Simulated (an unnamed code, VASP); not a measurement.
# Si25O48 (start site: Si_i (8-fold void)): VASP beside the unnamed code

One calculation is typed for both programs; each brings its own data sets. How far apart do they land? Of the first pair: The structure shown is the start of the unnamed-code relaxation below; VASP solves that cell, so the two are compared at the walk's first step.

Main program and level: unnamed code; plane waves, with VASP 6.6.1 beside it; HSE06.

## (1) Set-up

The cell holds 73 atoms: 25 Si and 48 O. Cell: a = 9.842 Å, b = 9.842 Å, c = 10.833 Å, α = 90.0°, β = 90.0°, γ = 120.0°. It derives from SiO2 (SiO2 (P3_121)). Nearest the centre at fractional (1.000, 0.173, 0.083): Si25 at 0.25 Å, O28 at 2.07 Å, O61 at 2.07 Å, Si1 at 2.35 Å, Si15 at 2.35 Å, O29 at 2.54 Å, O63 at 2.54 Å, O32 at 2.77 Å.

As a file:

```cif
data_structure
_symmetry_space_group_name_H-M 'P 1'
_symmetry_Int_Tables_number 1
_cell_length_a 9.8422
_cell_length_b 9.8422
_cell_length_c 10.8331
_cell_angle_alpha 90.000
_cell_angle_beta 90.000
_cell_angle_gamma 120.000
_cell_volume 908.80
loop_
_atom_site_label
_atom_site_type_symbol
_atom_site_fract_x
_atom_site_fract_y
_atom_site_fract_z
_atom_site_occupancy
Si1 Si 0.25324 0.26565 0.00387 1
Si2 Si 0.98885 0.23068 0.34530 1
Si3 Si 0.24492 0.99284 0.16940 1
Si4 Si 0.26000 0.26276 0.50123 1
Si5 Si 0.01047 0.24160 0.82140 1
Si6 Si 0.23194 0.00136 0.66805 1
Si7 Si 0.26614 0.75532 0.99886 1
Si8 Si 0.00077 0.73476 0.33085 1
Si9 Si 0.25092 0.50395 0.16920 1
Si10 Si 0.26912 0.77470 0.49674 1
Si11 Si 0.99880 0.73376 0.83593 1
Si12 Si 0.22972 0.50515 0.66206 1
Si13 Si 0.74871 0.25297 0.99767 1
Si14 Si 0.49767 0.22746 0.33766 1
Si15 Si 0.74613 0.01200 0.16282 1
Si16 Si 0.76968 0.27514 0.50476 1
Si17 Si 0.49386 0.24199 0.83190 1
Si18 Si 0.73941 0.00238 0.66553 1
Si19 Si 0.75467 0.74777 0.99731 1
Si20 Si 0.50562 0.74772 0.33486 1
Si21 Si 0.73358 0.48904 0.16803 1
Si22 Si 0.76776 0.76935 0.49873 1
Si23 Si 0.50173 0.72926 0.82909 1
Si24 Si 0.73060 0.50535 0.67008 1
Si25 Si 0.99980 0.19881 0.08337 1
O26 O 0.12519 0.20190 0.39543 1
O27 O 0.33033 0.44196 0.07205 1
O28 O 0.07409 0.34713 0.21665 1
O29 O 0.23416 0.13303 0.10730 1
O30 O 0.36729 0.05945 0.28387 1
O31 O 0.42014 0.28956 0.43926 1
O32 O 0.16426 0.23660 0.86305 1
O33 O 0.28124 0.42379 0.55697 1
O34 O 0.06073 0.38119 0.72351 1
O35 O 0.19967 0.13333 0.60936 1
O36 O 0.36634 0.07552 0.77244 1
O37 O 0.42257 0.29260 0.94256 1
O38 O 0.13861 0.71081 0.38833 1
O39 O 0.30110 0.91405 0.06619 1
O40 O 0.07380 0.86467 0.22258 1
O41 O 0.19929 0.61610 0.10157 1
O42 O 0.35776 0.58043 0.28814 1
O43 O 0.43606 0.80912 0.44350 1
O44 O 0.13356 0.70439 0.89295 1
O45 O 0.29011 0.93347 0.55697 1
O46 O 0.07157 0.86493 0.72834 1
O47 O 0.20827 0.64276 0.60358 1
O48 O 0.36363 0.57280 0.76644 1
O49 O 0.42685 0.78184 0.93868 1
O50 O 0.63554 0.20902 0.40059 1
O51 O 0.80058 0.41677 0.06538 1
O52 O 0.57271 0.35464 0.22789 1
O53 O 0.66932 0.11155 0.09486 1
O54 O 0.83502 0.07189 0.30358 1
O55 O 0.93850 0.32006 0.44304 1
O56 O 0.64171 0.22270 0.87885 1
O57 O 0.79169 0.43439 0.56333 1
O58 O 0.56350 0.37264 0.72301 1
O59 O 0.71813 0.14216 0.60980 1
O60 O 0.87394 0.07639 0.77154 1
O61 O 0.92541 0.27289 0.95016 1
O62 O 0.63309 0.70890 0.39456 1
O63 O 0.76538 0.89875 0.05928 1
O64 O 0.57688 0.86932 0.22399 1
O65 O 0.69903 0.61309 0.10074 1
O66 O 0.86586 0.57043 0.27418 1
O67 O 0.92810 0.79365 0.43813 1
O68 O 0.63203 0.69158 0.88301 1
O69 O 0.80014 0.93362 0.55744 1
O70 O 0.57929 0.86859 0.72724 1
O71 O 0.70994 0.64333 0.60984 1
O72 O 0.86082 0.57181 0.77870 1
O73 O 0.92578 0.79108 0.94387 1
```

## (2) the unnamed code: relaxation, HSE06

The unnamed code runs on its PAW soft_1 files.

The two programs are compared at the cell with which this relaxation starts, whose forces are those of its first step.

input.yaml reads:

```yaml
crystal:
  checkpoint: "../q0.relax.run"
  host: checkpoint
basis:
  ecutwfc: 420
  xc_grid: 2
hamiltonian:
  xc: hse06
  pseudopotentials: { kind: paw, paw: { folder: soft_1 } }
kpoints:
  mp_grid: { grid: [1, 1, 1] }
scf:
  occupations: { method: fixed }
  max_iter: 60
output:
  forces: true
  charged_corrections:
    epsilon: [2.49, 2.49, 2.52]
    static_epsilon: [4.64, 4.64, 4.86]
    defect_position: [1.0, 0.173476, 0.083333]
relax:
  f_tol: 0.03
  max_steps: 40
  escape_saddle: false
checkpoint:
  write: "../q0.hrelax.run"
  compress: false
  write_wavefunctions: true
  write_every: 100000
```

Run with:

```bash
> dft run input.yaml --threads 8 --pin off --max-ram 18841MiB --backend cpu --events-out ev --progress --plain --runs-dir out
```

Numbers of over 12 decimals in the logs are rounded to 6 here.

The program printed:

```text
crystal.checkpoint: the structure is that of <dir>, a `relax` run, at its step 15: its result, under r2scan at a charge of 0 e; 73 atoms read, 0 with a starting moment; this deck's functional is hse06; no density is read with it (checkpoint.read); crystal.structure_sha256 for this input is
exact exchange: scf.exx.singularity resolves to wigner_seitz, which cuts the screened interaction at the faces of the exchange supercell's Wigner-Seitz cell, so that each pair interacts once, at the shortest of its separations (the periodic images that this leaves out come, for a point-like exchange hole, to about 0.009 eV on a filled level). The cut falls within the interaction's reach, and what an exchange supercel [...]
Engine: dft, aarch64-unknown-linux-gnu
Pseudopotentials: kind: paw
Pseudopotential: Si, paw, valence charge 4, recommended cutoff 420 eV (normal), soft_1/Si.paw
Pseudopotential: O, paw, valence charge 6, recommended cutoff 420 eV (normal), soft_1/O.paw
Functional definition: HSE06
  parameter a = 0.25
  parameter omega = 0.11/bohr
  exchange = pbe_x - a*pbe_x_sr(omega) + a*exact_x_sr(omega)
  correlation = pbe_c
davidson cushion auto → on  (no smearing: the cushion is to keep the highest requested band from converging to the state above it; pin scf.eigensolver.cushion to override)
Crystal: 73 atoms, lattice volume = 908.797 Å³
Basis set: ecut = 420 eV, 17845 PW (Γ), exchange–correlation on 144×144×150 points (8 copies of the dense FFT grid, shifted against one another)
Bands: 267, of which v1, the nominal top of the filled ones, is band 194 counted from 1 (193 counted from 0)
Symmetry: 1 space group operations
Space group: P1 (ITA 1), of the structure as read, at distance tolerance 9.7e-5 Å
k-points: 1
Non-local potential: Si, projectors of the file, l = 0: 2, l = 1: 2, l = 2: 1
Non-local potential: O, projectors of the file, l = 0: 2, l = 1: 2, l = 2: 1
PAW form: soft (Blöchl's): semilocal exchange-correlation on the pseudo side does not see the compensation charge
PAW frozen core: Si, regenerated for the run's functional, and the local potential with it (the file was generated under x = pbe(κ = 0.804, μ = 0.219515), c = pbe(β = 0.066725))
PAW frozen core: O, regenerated for the run's functional, and the local potential with it (the file was generated under x = pbe(κ = 0.804, μ = 0.219515), c = pbe(β = 0.066725))
PAW one-centre angular grid: Si, 110 points (default); XC on 64 Gauss nodes
PAW one-centre angular grid: O, 110 points (default); XC on 96 Gauss nodes
Initial density: superposition of atomic densities (chi_scale 0.1, normalization cell, long waves kept (reshape's long-wave potential 0.37 eV rms))
Initial wavefunctions: pseudopotential atomic-orbital guess
Functional: x = pbe(κ = 0.804, μ = 0.219515), c = pbe(β = 0.066725), warm-up for x = pbe(κ = 0.804, μ = 0.219515) + 0.25 (exact − pbe) at short range (hse, ω = 0.207870 Å⁻¹), c = pbe(β = 0.066725); HSE06 as pw.x's `hse` composes it (authors' and Libxc's form: `xc: wpbeh`)
SCF iter   1: F=—  HF=-43245.938742 eV  |F-HF|=—  |Δ(HF+E_count)|=         —  Δρ=1.32e-1  dr2=1.42e2  ethr=1.00e-1  ⟨swp⟩=6.0  Hψ=980  notcnv=0
preconditioner: auto → none  [insulator: Δε(μ)=3.848 eV  Ē_g=17.828 eV  n_scr=212 (ndim 8)  ℏωp=24.3 eV  f_vac=0.006]
SCF iter   2: F=—  HF=-43211.410485 eV  |F-HF|=—  |Δ(HF+E_count)|=    3.45e1  Δρ=6.75e-2  dr2=1.84e1  ethr=3.67e-2  ⟨swp⟩=4.0  Hψ=803  notcnv=0
SCF iter   3: F=—  HF=-43207.022511 eV  |F-HF|=—  |Δ(HF+E_count)|=    4.39e0  Δρ=2.16e-2  dr2=1.99e0  ethr=4.75e-3  ⟨swp⟩=3.0  Hψ=714  notcnv=0
SCF iter   4: F=—  HF=-43207.603380 eV  |F-HF|=—  |Δ(HF+E_count)|=   5.81e-1  Δρ=1.10e-2  dr2=1.28e0  ethr=5.13e-4  ⟨swp⟩=4.0  Hψ=751  notcnv=0
iter 5 solved again at ethr=7.55e-6 eV; its pass at ethr=3.30e-4 eV (dr2=2.93e-2 eV) is discarded
SCF iter   5: F=—  HF=-43207.298150 eV  |F-HF|=—  |Δ(HF+E_count)|=   3.05e-1  Δρ=1.77e-3  dr2=3.09e-2  ethr=7.55e-6  ⟨swp⟩=4.0  Hψ=1483  notcnv=0
[...]
atom  73  Si     0.00158504    -0.00679994     0.00014983
  max |Σ_I F_I| component: 2.30e-4 eV/Å
--- Band table (eV) ---
  k-point 0: bands = [... 190 lower, 1.6006, 1.6790, 2.8760, 5.0019, 8.9589, 9.4890, 9.7953, 11.2431, ... 44 higher]
  guard bands above this table: 25 of the run's 267 bands. The solve was not asked for them (output.publish_guard_bands: true or output.eigenvalues: true publishes all)
--- Relaxed structure (9 steps of the walk, 8 accepted, 0 SCFs on fresh bases) ---
  F+E_penalty+E_count = -43215.93646383 eV   max|allowed force component| = 1.466e-2 eV/Å
  atoms:
    - { symbol: Si, position: [0.252920, 0.264116, 0.00389973] }
    - { symbol: Si, position: [-0.012497, 0.231090, 0.345297] }
    - { symbol: Si, position: [0.242199, -0.00999505, 0.168979] }
    - { symbol: O, position: [0.122260, 0.201931, 0.397810] }
    - { symbol: O, position: [0.332376, 0.437562, 0.075980] }
    - { symbol: O, position: [0.074378, 0.346573, 0.217304] }
    - { symbol: O, position: [0.226743, 0.124383, 0.101648] }
    - { symbol: O, position: [0.364901, 0.061581, 0.282475] }
    - { symbol: O, position: [0.417934, 0.290965, 0.437774] }
    - { symbol: Si, position: [0.258932, 0.263620, 0.501588] }
    - { symbol: Si, position: [0.012021, 0.243322, 0.821470] }
    - { symbol: Si, position: [0.234123, 0.00345607, 0.668026] }
    - { symbol: O, position: [0.164253, 0.236772, 0.864103] }
    - { symbol: O, position: [0.281028, 0.424579, 0.557461] }
    - { symbol: O, position: [0.064398, 0.385013, 0.725762] }
    - { symbol: O, position: [0.201263, 0.134891, 0.609675] }
    - { symbol: O, position: [0.369838, 0.078072, 0.770908] }
    - { symbol: O, position: [0.421976, 0.291333, 0.942880] }
    - { symbol: Si, position: [0.265600, 0.752796, -0.00131079] }
    - { symbol: Si, position: [-0.00135336, 0.734037, 0.331775] }
    - { symbol: Si, position: [0.251017, 0.501392, 0.169059] }
    - { symbol: O, position: [0.135553, 0.710095, 0.390558] }
    - { symbol: O, position: [0.299812, 0.908404, 0.069995] }
    - { symbol: O, position: [0.072239, 0.863506, 0.223827] }
    - { symbol: O, position: [0.198214, 0.609882, 0.097567] }
    - { symbol: O, position: [0.356637, 0.581657, 0.287462] }
    - { symbol: O, position: [0.434094, 0.810257, 0.441742] }
    - { symbol: Si, position: [0.268170, 0.775232, 0.496934] }
    - { symbol: Si, position: [0.000888762, 0.735213, 0.835008] }
    - { symbol: Si, position: [0.232229, 0.507575, 0.662707] }
    - { symbol: O, position: [0.134485, 0.704915, 0.892459] }
    - { symbol: O, position: [0.290108, 0.934239, 0.556827] }
    - { symbol: O, position: [0.074613, 0.868062, 0.729311] }
    - { symbol: O, position: [0.210071, 0.644409, 0.604111] }
    - { symbol: O, position: [0.368215, 0.576115, 0.765046] }
    - { symbol: O, position: [0.426974, 0.782250, 0.938438] }
    - { symbol: Si, position: [0.748563, 0.250149, -0.00228391] }
    - { symbol: Si, position: [0.495502, 0.228029, 0.337473] }
    - { symbol: Si, position: [0.746606, 0.010957, 0.162914] }
[...]
- { symbol: Si, position: [0.767312, 0.275122, 0.504065] }
    - { symbol: Si, position: [0.495281, 0.243600, 0.832249] }
    - { symbol: Si, position: [0.740615, 0.00443534, 0.665160] }
[...]
- { symbol: Si, position: [0.757329, 0.747590, -0.00218107] }
    - { symbol: Si, position: [0.504251, 0.748114, 0.334552] }
    - { symbol: Si, position: [0.733969, 0.486952, 0.168065] }
[...]
- { symbol: O, position: [0.865062, 0.570142, 0.274316] }
    - { symbol: O, position: [0.924907, 0.793142, 0.437475] }
    - { symbol: Si, position: [0.765410, 0.769073, 0.498747] }
    - { symbol: Si, position: [0.504038, 0.732298, 0.829281] }
    - { symbol: Si, position: [0.731353, 0.506828, 0.669863] }
    - { symbol: O, position: [0.634624, 0.696458, 0.884326] }
    - { symbol: O, position: [0.798312, 0.933385, 0.557087] }
    - { symbol: O, position: [0.581601, 0.872763, 0.728952] }
    - { symbol: O, position: [0.709384, 0.643866, 0.609943] }
    - { symbol: O, position: [0.863986, 0.574360, 0.776227] }
    - { symbol: O, position: [0.927298, 0.791093, 0.942958] }
    - { symbol: Si, position: [-0.000202258, 0.200545, 0.083403] }
```

The job ended after 4.6 min (8 threads of Arm Neoverse V2, shared host; peak memory 2.2 GiB).

## (3) VASP: single point, HSE06, start cell, pair 1

The same cell, functional and mesh now go to VASP, with its own data sets.

Lines of VASP's logs that name or quote its potential files are left out.

The run reads the wave functions of an earlier VASP run, which isn't shown here.

INCAR reads:

```
SYSTEM = Si25O48
PREC = Accurate
ENCUT = 520
EDIFF = 1E-06
NELM = 100
ISMEAR = 0
SIGMA = 0.01
LREAL = Auto
ALGO = Normal
LHFCALC = .TRUE.
AEXX = 0.25
GGA = PE
HFSCREEN = 0.208
LASPH = .TRUE.
NBANDS = 245
PRECFOCK = Fast
LORBIT = 11
LWAVE = .FALSE.
LCHARG = .FALSE.
ISIF = 2
```

POSCAR reads:

```
Si25O48
1.0
    9.8422041343      0.0000000000      0.0000000000
   -4.9211020672      8.5235988096      0.0000000000
    0.0000000000      0.0000000000     10.8330695259
Si O
25 48
Direct
    0.2532446567      0.2656528129      0.0038672326
    0.9888532907      0.2306828423      0.3453025009
    0.2449219447      0.9928405828      0.1694036021
    0.2600043347      0.2627628365      0.5012344827
    0.0104709413      0.2416001792      0.8214030177
    0.2319426714      0.0013637432      0.6680516526
    0.2661400945      0.7553225045      0.9988638493
    0.0007664507      0.7347574821      0.3308498105
    0.2509238737      0.5039491060      0.1691998741
    0.2691232306      0.7747000003      0.4967403733
    0.9988037248      0.7337616586      0.8359267868
    0.2297244908      0.5051531749      0.6620613837
    0.7487085580      0.2529702592      0.9976712971
    0.4976660816      0.2274633102      0.3376628380
    0.7461324527      0.0119958720      0.1628171956
    0.7696840702      0.2751425838      0.5047643225
    0.4938610255      0.2419913286      0.8318968117
    0.7394134701      0.0023779862      0.6655295605
    0.7546731192      0.7477664238      0.9973083345
    0.5056194488      0.7477170315      0.3348633544
    0.7335843700      0.4890388547      0.1680261532
    0.7677637535      0.7693470970      0.4987305756
    0.5017326798      0.7292560500      0.8290940973
    0.7305962232      0.5053508613      0.6700814559
    0.9998026972      0.1988109762      0.0833686148
    0.1251858874      0.2019035666      0.3954279062
    0.3303268827      0.4419580372      0.0720511392
    0.0740923902      0.3471280226      0.2166481065
    0.2341569269      0.1330296070      0.1072987667
    0.3672862332      0.0594493020      0.2838686665
    0.4201409834      0.2895632532      0.4392605428
    0.1642576496      0.2365997092      0.8630494780
    0.2812376797      0.4237911803      0.5569727939
    0.0607301039      0.3811922725      0.7235091570
    0.1996687158      0.1333321787      0.6093572080
    0.3663422349      0.0755192747      0.7724367484
    0.4225705383      0.2926008199      0.9425629528
    0.1386122233      0.7108120801      0.3883268717
    0.3011006111      0.9140508809      0.0661865040
    0.0737961693      0.8646733809      0.2225819740
    0.1992881012      0.6161034931      0.1015660425
    0.3577637537      0.5804305330      0.2881359704
    0.4360611912      0.8091204378      0.4434974767
    0.1335589141      0.7043875638      0.8929517139
    0.2901096217      0.9334697911      0.5569711323
    0.0715726170      0.8649264430      0.7283437978
    0.2082657673      0.6427597219      0.6035786057
    0.3636308697      0.5727957297      0.7664402024
    0.4268501760      0.7818367745      0.9386833506
    0.6355445711      0.2090229772      0.4005856318
    0.8005823926      0.4167741912      0.0653750997
    0.5727074196      0.3546433927      0.2278898879
    0.6693217187      0.1115504168      0.0948621254
    0.8350166450      0.0718922856      0.3035761002
    0.9384974648      0.3200572975      0.4430448811
    0.6417108675      0.2226979522      0.8788468474
    0.7916903749      0.4343889339      0.5633339642
    0.5635040650      0.3726354408      0.7230061601
    0.7181256968      0.1421573243      0.6097979879
    0.8739393540      0.0763860447      0.7715387573
    0.9254080172      0.2728900142      0.9501609840
    0.6330904297      0.7088963400      0.3945555772
    0.7653819715      0.8987459606      0.0592830129
    0.5768758629      0.8693215349      0.2239895160
    0.6990288128      0.6130883347      0.1007433763
    0.8658567913      0.5704304143      0.2741842460
    0.9281044915      0.7936534967      0.4381290075
    0.6320261856      0.6915818226      0.8830052255
    0.8001398747      0.9336227781      0.5574402514
    0.5792901317      0.8685915615      0.7272366323
    0.7099425625      0.6433314287      0.6098448814
    0.8608174960      0.5718132809      0.7786998856
    0.9257823655      0.7910782934      0.9438733847
```

KPOINTS reads:

```
Automatic mesh
0
Gamma
1 1 1
0 0 0
```

PAW data sets: Si and O (PBE family, release 64).

Run with:

```bash
> export OMP_NUM_THREADS=3
> mpirun -np 1 vasp_gam
```

The program printed:

```text
[banner, memory and clock lines left out]
running    1 mpi-ranks, on    1 nodes
[...]
Offloading initialized ...    1 GPUs detected
[...]
LDA part: xc-table for (Slater+PW92), standard interpolation
 found WAVECAR, reading the header
 POSCAR, INCAR and KPOINTS ok, starting setup
[...]
reading WAVECAR
 the WAVECAR file was read successfully
 initial charge from wavefunction
 entering main loop
       N       E                     dE             d eps       ncg     rms          rms(c)
DAV:   1    -0.699452626480E+03   -0.69945E+03   -0.11707E+01   556   0.874E+00    0.156E+01
DAV:   2    -0.699546365667E+03   -0.93739E-01   -0.49391E-01   572   0.148E+00    0.114E+01
DAV:   3    -0.699508596805E+03    0.37769E-01   -0.42423E-02   580   0.442E-01    0.687E+00
DAV:   4    -0.699500301029E+03    0.82958E-02   -0.14682E-02   580   0.238E-01    0.393E+00
[...]
DAV:   9    -0.699496600165E+03    0.18725E-04   -0.18870E-05   580   0.129E-02    0.232E-01
DAV:  10    -0.699496596925E+03    0.32406E-05   -0.59931E-06   588   0.781E-03    0.132E-01
DAV:  11    -0.699496597322E+03   -0.39749E-06   -0.19094E-06   396   0.483E-03
   1 F= -.69949660E+03 E0= -.69949660E+03  d E =-.107413E-77
```

Parts of OUTCAR (step 3):

```text
  Total       -1.6706537      5.5498688      8.2983972     -6.5527617      2.4515479      3.9631672
  in kB       -2.9453040      9.7842243     14.6297837    -11.5522893      4.3219932      6.9869249
  external PRESSURE =       7.1562347 kB  Pullay stress =       0.0000000 kB

 POSITION                                       TOTAL-FORCE (eV/Angst)
 -----------------------------------------------------------------------------------
      1.18518      2.26432      0.04189         0.124502      0.041747     -0.027956
      8.59728      1.96625      3.74069         0.013852      0.018343     -0.023609
     -2.47530      8.46257      1.83516         0.004637     -0.004217     -0.000810
      1.26593      2.23969      5.42991        -0.006773      0.011492     -0.014941
     -1.08588      2.05930      8.89832        -0.039172     -0.010778      0.021892
      2.27612      0.01162      7.23705        -0.001150     -0.004506      0.003366
     -1.09761      6.43807     10.82076        -0.003654      0.002756     -0.007997
     -3.60827      6.26278      3.58412        -0.000415     -0.018957      0.013868
     -0.01034      4.29546      1.83295        -0.030599     -0.035741      0.020355
     -1.16361      6.60323      5.38122        -0.005117     -0.001871      0.006735
      6.21951      6.25429      9.05565         0.014797     -0.012077     -0.017282
     -0.22492      4.30572      7.17216         0.001153      0.010322     -0.003437
      6.12405      2.15622     10.80784         0.038188     -0.001869     -0.012037
      3.77876      1.93881      3.65793        -0.000481      0.006798      0.010550
[...]
-----------------------------------------------------------------------------------
    total drift:                               -0.012859      0.009114     -0.000398

  FREE ENERGIE OF THE ION-ELECTRON SYSTEM (eV)
  ---------------------------------------------------
  free  energy   TOTEN  =      -699.4965973222 eV

  energy  without entropy=     -699.4965973222  energy(sigma->0) =     -699.49659732

[... 3 further parts left out ...]
[key lines of the parts left out:]
E-fermi :   3.6161
```

The run ends at a pressure of 0.72 GPa, with forces up to 0.17 eV/Å.

## (4) Side by side

Known differences besides the potentials themselves: exact exchange at q = 0 is treated differently, which shows on coarse meshes; VASP keeps PBE cores, the unnamed code makes them for the functional; fixed occupations in the unnamed code, narrow Gaussian smearing in VASP; the cutoff is 420 eV in the unnamed code and 520 eV in VASP (PREC = Accurate, projectors in real space); VASP takes a coarser grid for exact exchange (PRECFOCK = Fast). Total energies have different zeros and are not compared.

Forces on 10 of the 73 atoms, those with the largest forces and the largest differences (eV/Å; atoms numbered as in POSCAR):

```csv
atom,"unnamed code x, y, z","VASP x, y, z"
Si1,"0.092, 0.042, -0.041","0.125, 0.042, -0.028"
Si5,"0.008, 0.005, 0.016","-0.039, -0.011, 0.022"
Si9,"0.010, -0.028, -0.022","-0.031, -0.036, 0.020"
Si13,"0.011, -0.033, 0.031","0.038, -0.002, -0.012"
Si15,"-0.075, -0.051, 0.041","-0.092, -0.079, 0.029"
O27,"-0.087, -0.095, 0.032","-0.094, -0.119, 0.014"
O32,"-0.095, 0.000, 0.126","-0.064, 0.002, 0.159"
O42,"0.002, 0.049, -0.072","0.006, 0.079, -0.078"
O53,"0.123, 0.030, -0.041","0.145, 0.024, -0.024"
O54,"0.056, 0.094, -0.111","0.039, 0.072, -0.144"
```

The forces differ by 17 meV/Å r.m.s., which is 32.6 % of the r.m.s. force of 0.051 eV/Å (both taken over all components).

(Part 1 of 2 ends here.)

[Lines on the potential files, build, host, timing and source positions are cut from VASP's logs without a mark.]

[Logs are printed without paths, hosts, clocks, repeated set-up lines and the standing remarks that a program may print on its own settings, such as how far it seeks lower states.]

[Hosts, paths, dates, database ids (printed as entryN), source tags and the programs' standing remarks are cut or masked in the printed files.]

[VASP runs that did not converge can be left out without a line of their own.]
